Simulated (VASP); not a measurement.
# ZrTiN2 (P4/mmm) in VASP: a series of runs

Runs on ZrTiN2. Level: r2SCAN. Tasks: single point.

Program: VASP 6.6.1. These are calculated values, not measurements. Logs are shortened: lines on timing, memory, paths and dates and some standing lists are left out, and cuts for length are marked.

### Step 1. The crystal as given

The structure is tetragonal, space group P4/mmm (No. 123). Conventional cell: a = 3.159 Å, b = 3.159 Å, c = 4.460 Å, α = 90.00°, β = 90.00°, γ = 90.00°. Zr (site symmetry 4/mmm) has 6 N at 2.23 Å as nearest neighbours. Ti (site symmetry 4/mmm) has 6 N at 2.23 Å as nearest neighbours. N (site symmetry 4/mmm) has 2 Zr at 2.23 Å and 4 Ti at 2.23 Å as nearest neighbours. N (site symmetry 4/mmm) is surrounded by 2 Ti at 2.23 Å and 4 Zr at 2.23 Å.

The cell comes from a database or a generator and needn't be the stable form of this composition.

### Step 2. Single point, r2SCAN

Contents of POSCAR:

```
ZrTiN2
1.0
    3.1587430000      0.0000000000      0.0000000000
    0.0000000000      3.1587430000      0.0000000000
    0.0000000000      0.0000000000      4.4596630000
Zr Ti N
1 1 2
Direct
    0.0000000000      0.0000000000      0.0000000000
    0.5000000000      0.5000000000      0.5000000000
    0.0000000000      0.0000000000      0.5000000000
    0.5000000000      0.5000000000      0.0000000000
```

Contents of INCAR.step1:

```
SYSTEM = ZrTiN2
PREC     = Accurate       ! precision mode
ENCUT    = 520            ! plane-wave cutoff, eV
ISMEAR   = -1             ! smearing method
SIGMA    = 0.1            ! smearing width, eV
LREAL    = .FALSE.        ! projectors in reciprocal space
LASPH    = .TRUE.         ! aspherical terms in the spheres
NELM     = 60             ! most SCF steps
NBANDS   = 25             ! bands
GGA      = PE             ! functional
ALGO     = Normal         ! electronic algorithm
EDIFF    = 1E-4           ! SCF threshold, eV
LWAVE    = .TRUE.         ! write WAVECAR
LCHARG   = .FALSE.        ! write CHGCAR
```

Contents of INCAR.step2:

```
SYSTEM = ZrTiN2
PREC     = Accurate       ! precision mode
ENCUT    = 520            ! plane-wave cutoff, eV
EDIFF    = 1E-7           ! SCF threshold, eV
ISMEAR   = -1             ! smearing method
SIGMA    = 0.1            ! smearing width, eV
LREAL    = .FALSE.        ! projectors in reciprocal space
LASPH    = .TRUE.         ! aspherical terms in the spheres
NELM     = 60             ! most SCF steps
ALGO     = Normal         ! electronic algorithm
ISIF     = 2              ! what is computed and relaxed
LWAVE    = .FALSE.        ! write WAVECAR
LCHARG   = .TRUE.         ! write CHGCAR
METAGGA  = R2SCAN         ! meta-GGA
LMIXTAU  = .TRUE.       
LELF     = .TRUE.         ! ELF
LVHAR    = .TRUE.       
NBANDS   = 25             ! bands
ISTART   = 1
```

Contents of KPOINTS:

```
regular mesh
0
G
  7 7 5
  0 0 0
```

Potentials or basis: VASP PAW PBE potentials, release 64 (Zr_sv, Ti_sv, N).

Launch:

```
$ cat potpaw_PBE.64/Zr_sv/POTCAR potpaw_PBE.64/Ti_sv/POTCAR potpaw_PBE.64/N/POTCAR > POTCAR
$ cp INCAR.step1 INCAR
$ mpirun -np 1 vasp_std > vasp.out
$ cp INCAR.step2 INCAR
$ mpirun -np 1 vasp_std > vasp.out
```

OUTCAR:

```text
SYSTEM = ZrTiN2
   PREC = Accurate
   ENCUT = 520
   EDIFF = 1E-7
   ISMEAR = -1
   LREAL = .FALSE.
   LASPH = .TRUE.
   NELM = 60
   ISIF = 2
   METAGGA = R2SCAN
   ISTART = 1

 ion  position               nearest neighbor table
   1  0.000  0.000  0.000-   3 2.23   3 2.23   4 2.23   4 2.23   4 2.23   4 2.23   2 3.16   2 3.16
                             2 3.16   2 3.16   2 3.16   2 3.16   2 3.16   2 3.16
   2  0.500  0.500  0.500-   4 2.23   4 2.23   3 2.23   3 2.23   3 2.23   3 2.23   1 3.16   1 3.16
                             1 3.16   1 3.16   1 3.16   1 3.16   1 3.16   1 3.16
   3  0.000  0.000  0.500-   1 2.23   1 2.23   2 2.23   2 2.23   2 2.23   2 2.23
   4  0.500  0.500  0.000-   2 2.23   2 2.23   1 2.23   1 2.23   1 2.23   1 2.23

  LATTYP: Found a simple tetragonal cell.
 ALAT       =     3.1587430000
 C/A-ratio  =     1.4118473709

  Lattice vectors:

 A1 = (   3.1587430000,   0.0000000000,   0.0000000000)
 A2 = (   0.0000000000,   3.1587430000,   0.0000000000)
 A3 = (   0.0000000000,   0.0000000000,   4.4596630000)

Analysis of symmetry for initial positions (statically):
=====================================================================
 Subroutine PRICEL returns:
 Original cell was already a primitive cell.

 Routine SETGRP: Setting up the symmetry group for a
 simple tetragonal supercell.

 Subroutine GETGRP returns: Found 16 space group operations
 (whereof 16 operations were pure point group operations)
 out of a pool of 16 trial point group operations.

The static configuration has the point symmetry D_4h.

Analysis of symmetry for dynamics (positions and initial velocities):
=====================================================================
 Subroutine PRICEL returns:
 Original cell was already a primitive cell.

 Routine SETGRP: Setting up the symmetry group for a
 simple tetragonal supercell.

 Subroutine GETGRP returns: Found 16 space group operations
 (whereof 16 operations were pure point group operations)
 out of a pool of 16 trial point group operations.

The dynamic configuration has the point symmetry D_4h.

 Subroutine INISYM returns: Found 16 space group operations
 (whereof 16 operations are pure point group operations),
 and found     1 'primitive' translations

----------------------------------------------------------------------------------------

                                     Primitive cell

  volume of cell :      44.4970

  direct lattice vectors                    reciprocal lattice vectors
     3.158743000  0.000000000  0.000000000     0.316581628  0.000000000  0.000000000
     0.000000000  3.158743000  0.000000000     0.000000000  0.316581628  0.000000000
     0.000000000  0.000000000  4.459663000     0.000000000  0.000000000  0.224232190

  length of vectors
     3.158743000  3.158743000  4.459663000     0.316581628  0.316581628  0.224232190

  position of ions in fractional coordinates (direct lattice)
     0.000000000  0.000000000  0.000000000
     0.500000000  0.500000000  0.500000000
     0.000000000  0.000000000  0.500000000
     0.500000000  0.500000000  0.000000000

  ion indices of the primitive-cell ions
   primitive index   ion index
                 1           1
                 2           2
                 3           3
                 4           4

----------------------------------------------------------------------------------------

 KPOINTS: regular mesh

Automatic generation of k-mesh.
 Grid dimensions read from file:
 generate k-points for:    7    7    5

 Generating k-lattice:

  Cartesian coordinates                     Fractional coordinates (reciprocal lattice)
     0.045225947  0.000000000  0.000000000     0.142857143  0.000000000  0.000000000
     0.000000000  0.045225947  0.000000000     0.000000000  0.142857143  0.000000000
     0.000000000  0.000000000  0.044846438     0.000000000  0.000000000  0.200000000

  Length of vectors
     0.045225947  0.045225947  0.044846438

  Shift w.r.t. Gamma in fractional coordinates (k-lattice)
     0.000000000  0.000000000  0.000000000

 Subroutine IBZKPT returns following result:
 ===========================================

 Found     30 irreducible k-points:

 Following reciprocal coordinates:
            Coordinates               Weight
  0.000000  0.000000  0.000000      1.000000
  0.142857  0.000000  0.000000      4.000000
  0.285714  0.000000  0.000000      4.000000
  0.428571  0.000000  0.000000      4.000000
  0.142857  0.142857  0.000000      4.000000
  0.285714  0.142857  0.000000      8.000000
[... 16 lines left out ...]
  0.285714  0.000000  0.400000      8.000000
  0.428571  0.000000  0.400000      8.000000
 [... further k-points ...]
   k-points           NKPTS =     30   k-points in BZ     NKDIM =     30   number of bands    NBANDS=     25
   number of dos      NEDOS =    301   number of ions     NIONS =      4
   total plane-waves  NPLWV =  20736
   dimension x,y,z NGX =    24 NGY =   24 NGZ =   36
   dimension x,y,z NGXF=    48 NGYF=   48 NGZF=   72
   ions per type =               1   1   2
   NGX,Y,Z   is equivalent  to a cutoff of  12.63, 12.63, 13.42 a.u.
   NGXF,Y,Z  is equivalent  to a cutoff of  25.26, 25.26, 26.84 a.u.
 SYSTEM =  ZrTiN2
   PREC   = accura    normal or accurate (medium, high low for compatibility)
   ISTART =      1    job   : 0-new  1-cont  2-samecut
   ICHARG =      0    charge: 1-file 2-atom 10-const
   ISPIN  =      1    spin polarized calculation?
   LNONCOLLINEAR =      F non collinear calculations
   LSORBIT =      F    spin-orbit coupling
   LASPH  =      T    aspherical Exc in radial PAW
   ENCUT  =  520.0 eV  38.22 Ry    6.18 a.u.   5.87  5.87  8.29*2*pi/ulx,y,z
   NELM   =     60;   NELMIN=  2; NELMDL=  0     # of ELM steps
   EDIFF  = 0.1E-06   stopping-criterion for ELM
   LREAL  =      F    real-space projection
   EDIFFG = 0.1E-05   stopping-criterion for IOM
   NSW    =      0    number of steps for IOM
   IBRION =     -1    ionic relax: 0-MD 1-quasi-New 2-CG
   NFREE  =      0    steps in history (QN), initial steepest desc. (CG)
   ISIF   =      2    stress and relaxation
   ISYM   =      2    0-nonsym 1-usesym 2-fastsym
   POTIM  = 0.5000    time-step for ionic-motion
   TEBEG  =    0.0;   TEEND  =   0.0 temperature during run
   PSTRESS=    0.0 pullay stress
   NELECT =      34.0000    total number of electrons
   NUPDOWN=      -1.0000    fix difference up-down
   EMIN   =  10.00;   EMAX   =-10.00  energy-range for DOS
   EFERMI =   0.00;   METHOD = LEGACY
   ISMEAR =    -1;   SIGMA  =   0.10  broadening in eV -4-tet -1-fermi 0-gaus
   EFERMI_NEDOS =   21; number of points for ismear=-14 and -15
   IALGO  =     38    algorithm
   IMIX   =      4    mixing-type and parameters
     AMIX     =   0.40;   BMIX     =  1.00
     AMIX_MAG =   1.60;   BMIX_MAG =  1.00
  volume/ion in A,a.u.               =      11.12        75.07
  Fermi-wavevector in a.u.,A,eV,Ry     =   1.496664  2.828285 30.477086  2.240003
  Thomas-Fermi vector in A             =   2.608651
   LORBIT       =      0    0 simple, 1 ext, 2 COOP (PROOUT), +10 PAW based schemes
   METAGGA = R2SCAN    functional components
   LHFCALC =     F    Hartree Fock is set to
   AEXX    =    0.0000 exact exchange contribution
   IVDW    =     0    specifies the selected vdW correction
   LEPSILON=     F    determine dielectric tensor
   LRPA    =     F    only Hartree local field effects (RPA)
 non-spin polarized calculation
  energy-cutoff  :      520.00
  volume of cell :       44.50
 maximum number of plane-waves:      1220
 NGX is ok and might be reduce to    24
   NGX = 11   NGY = 11   NGZ = 17

 number of electron      33.9999990 magnetization

 Free energy of the ion-electron system (eV)
  ---------------------------------------------------
  ext. energy  EPLUGINS =         0.00000000
  ---------------------------------------------------
  free energy    TOTEN  =       -61.56797074 eV

  energy without entropy =      -61.51075041  energy(sigma->0) =      -61.53936057

 E-fermi :  11.5035     XC(G=0): -13.3585

 val. band max:       11.4801349680   @ k =   0.1429   0.1429   0.4000
 cond. band min:      11.5413294357   @ k =   0.2857   0.0000   0.0000
 fundamental gap:      0.0611944677
 Fermi energy:        11.5035210612

 k-point     1 :       0.0000    0.0000    0.0000
  band No.  band energies     occupation
      1     -48.9647      2.00000
      2     -39.6689      2.00000
      3     -24.1952      2.00000
      4     -24.1116      2.00000
      5     -24.1116      2.00000
      6     -17.1686      2.00000
[... 17 lines left out ...]
     24      14.9845      0.00000
     25      14.9845      0.00000

 k-point     2 :       0.1429    0.0000    0.0000
  band No.  band energies     occupation
      1     -48.9615      2.00000
      2     -39.6561      2.00000
      3     -24.1902      2.00000
      4     -24.1501      2.00000
      5     -24.1064      2.00000
      6     -17.1573      2.00000
[... 17 lines left out ...]
     24      14.8400      0.00000
     25      15.7758      0.00000

 k-point     3 :       0.2857    0.0000    0.0000
  band No.  band energies     occupation
      1     -48.9544      2.00000
      2     -39.6271      2.00000
      3     -24.2357      2.00000
      4     -24.1788      2.00000
      5     -24.0947      2.00000
      6     -17.3880      2.00000
[... 552 lines left out ...]
 k-point    23 :       0.2857    0.0000    0.4000
  band No.  band energies     occupation
      1     -48.9541      2.00000
      2     -39.6263      2.00000
      3     -24.2406      2.00000
      4     -24.1909      2.00000
      5     -24.0939      2.00000
      6     -17.3681      2.00000
[... 17 lines left out ...]
     24      15.5682      0.00000
     25      18.1451      0.00000

 k-point    24 :       0.4286    0.0000    0.4000
  band No.  band energies     occupation
      1     -48.9484      2.00000
      2     -39.6024      2.00000
      3     -24.3115      2.00000
      4     -24.1882      2.00000
      5     -24.0848      2.00000
      6     -17.6415      2.00000
[... 17 lines left out ...]
     24      16.2762      0.00000
     25      17.2300      0.00000

 [... further k-points ...]

------------------------ aborting loop because EDIFF is reached ----------------------------------------

  FORCE on cell =-STRESS in cart. coord.  units (eV):
  Direction    XX          YY          ZZ          XY          YZ          ZX
  --------------------------------------------------------------------------------------
  -------------------------------------------------------------------------------------
  Total       -0.9793311     -0.9793311     -1.3520568      0.0000000      0.0000000     -0.0000000
  in kB      -35.2622075    -35.2622075    -48.6827279      0.0000000      0.0000000     -0.0000000
  external PRESSURE =     -39.7357143 kB  Pullay stress =       0.0000000 kB

 VOLUME and BASIS-vectors are now :
 -----------------------------------------------------------------------------
  energy-cutoff  :      520.00
  volume of cell :       44.50
      direct lattice vectors                 reciprocal lattice vectors
     3.158743000  0.000000000  0.000000000     0.316581628  0.000000000  0.000000000
     0.000000000  3.158743000  0.000000000     0.000000000  0.316581628  0.000000000
     0.000000000  0.000000000  4.459663000     0.000000000  0.000000000  0.224232190

 POSITION                                       TOTAL-FORCE (eV/Angst)
 -----------------------------------------------------------------------------------
      0.00000      0.00000      0.00000         0.000000      0.000000      0.000000
      1.57937      1.57937      2.22983         0.000000      0.000000      0.000000
      0.00000      0.00000      2.22983         0.000000      0.000000      0.000000
      1.57937      1.57937      0.00000         0.000000      0.000000      0.000000
 -----------------------------------------------------------------------------------
    total drift:                                0.000000     -0.000000     -0.000000

  FREE ENERGIE OF THE ION-ELECTRON SYSTEM (eV)
  ---------------------------------------------------
  free  energy   TOTEN  =       -61.5679707417 eV

  energy  without entropy=      -61.5107504071  energy(sigma->0) =      -61.53936057
```

It took 51 s on 1 thread of Intel Xeon Platinum 8481C at 2.70GHz (Sapphire Rapids), shared host; peak memory 0.18 GiB.

What came out:

- Free energy: -61.5680 eV
- Pressure: -4.0 GPa
- Band gap on the k mesh: none (metal or under the smearing width)

Stress tensor (GPa, compression positive):
```
-3.53  0.00  0.00
 0.00 -3.53  0.00
 0.00  0.00 -4.87
```

Caveat: the PAW data sets were made with another functional, which shifts forces and pressure a little.

(Part 1 of 2 ends here.)
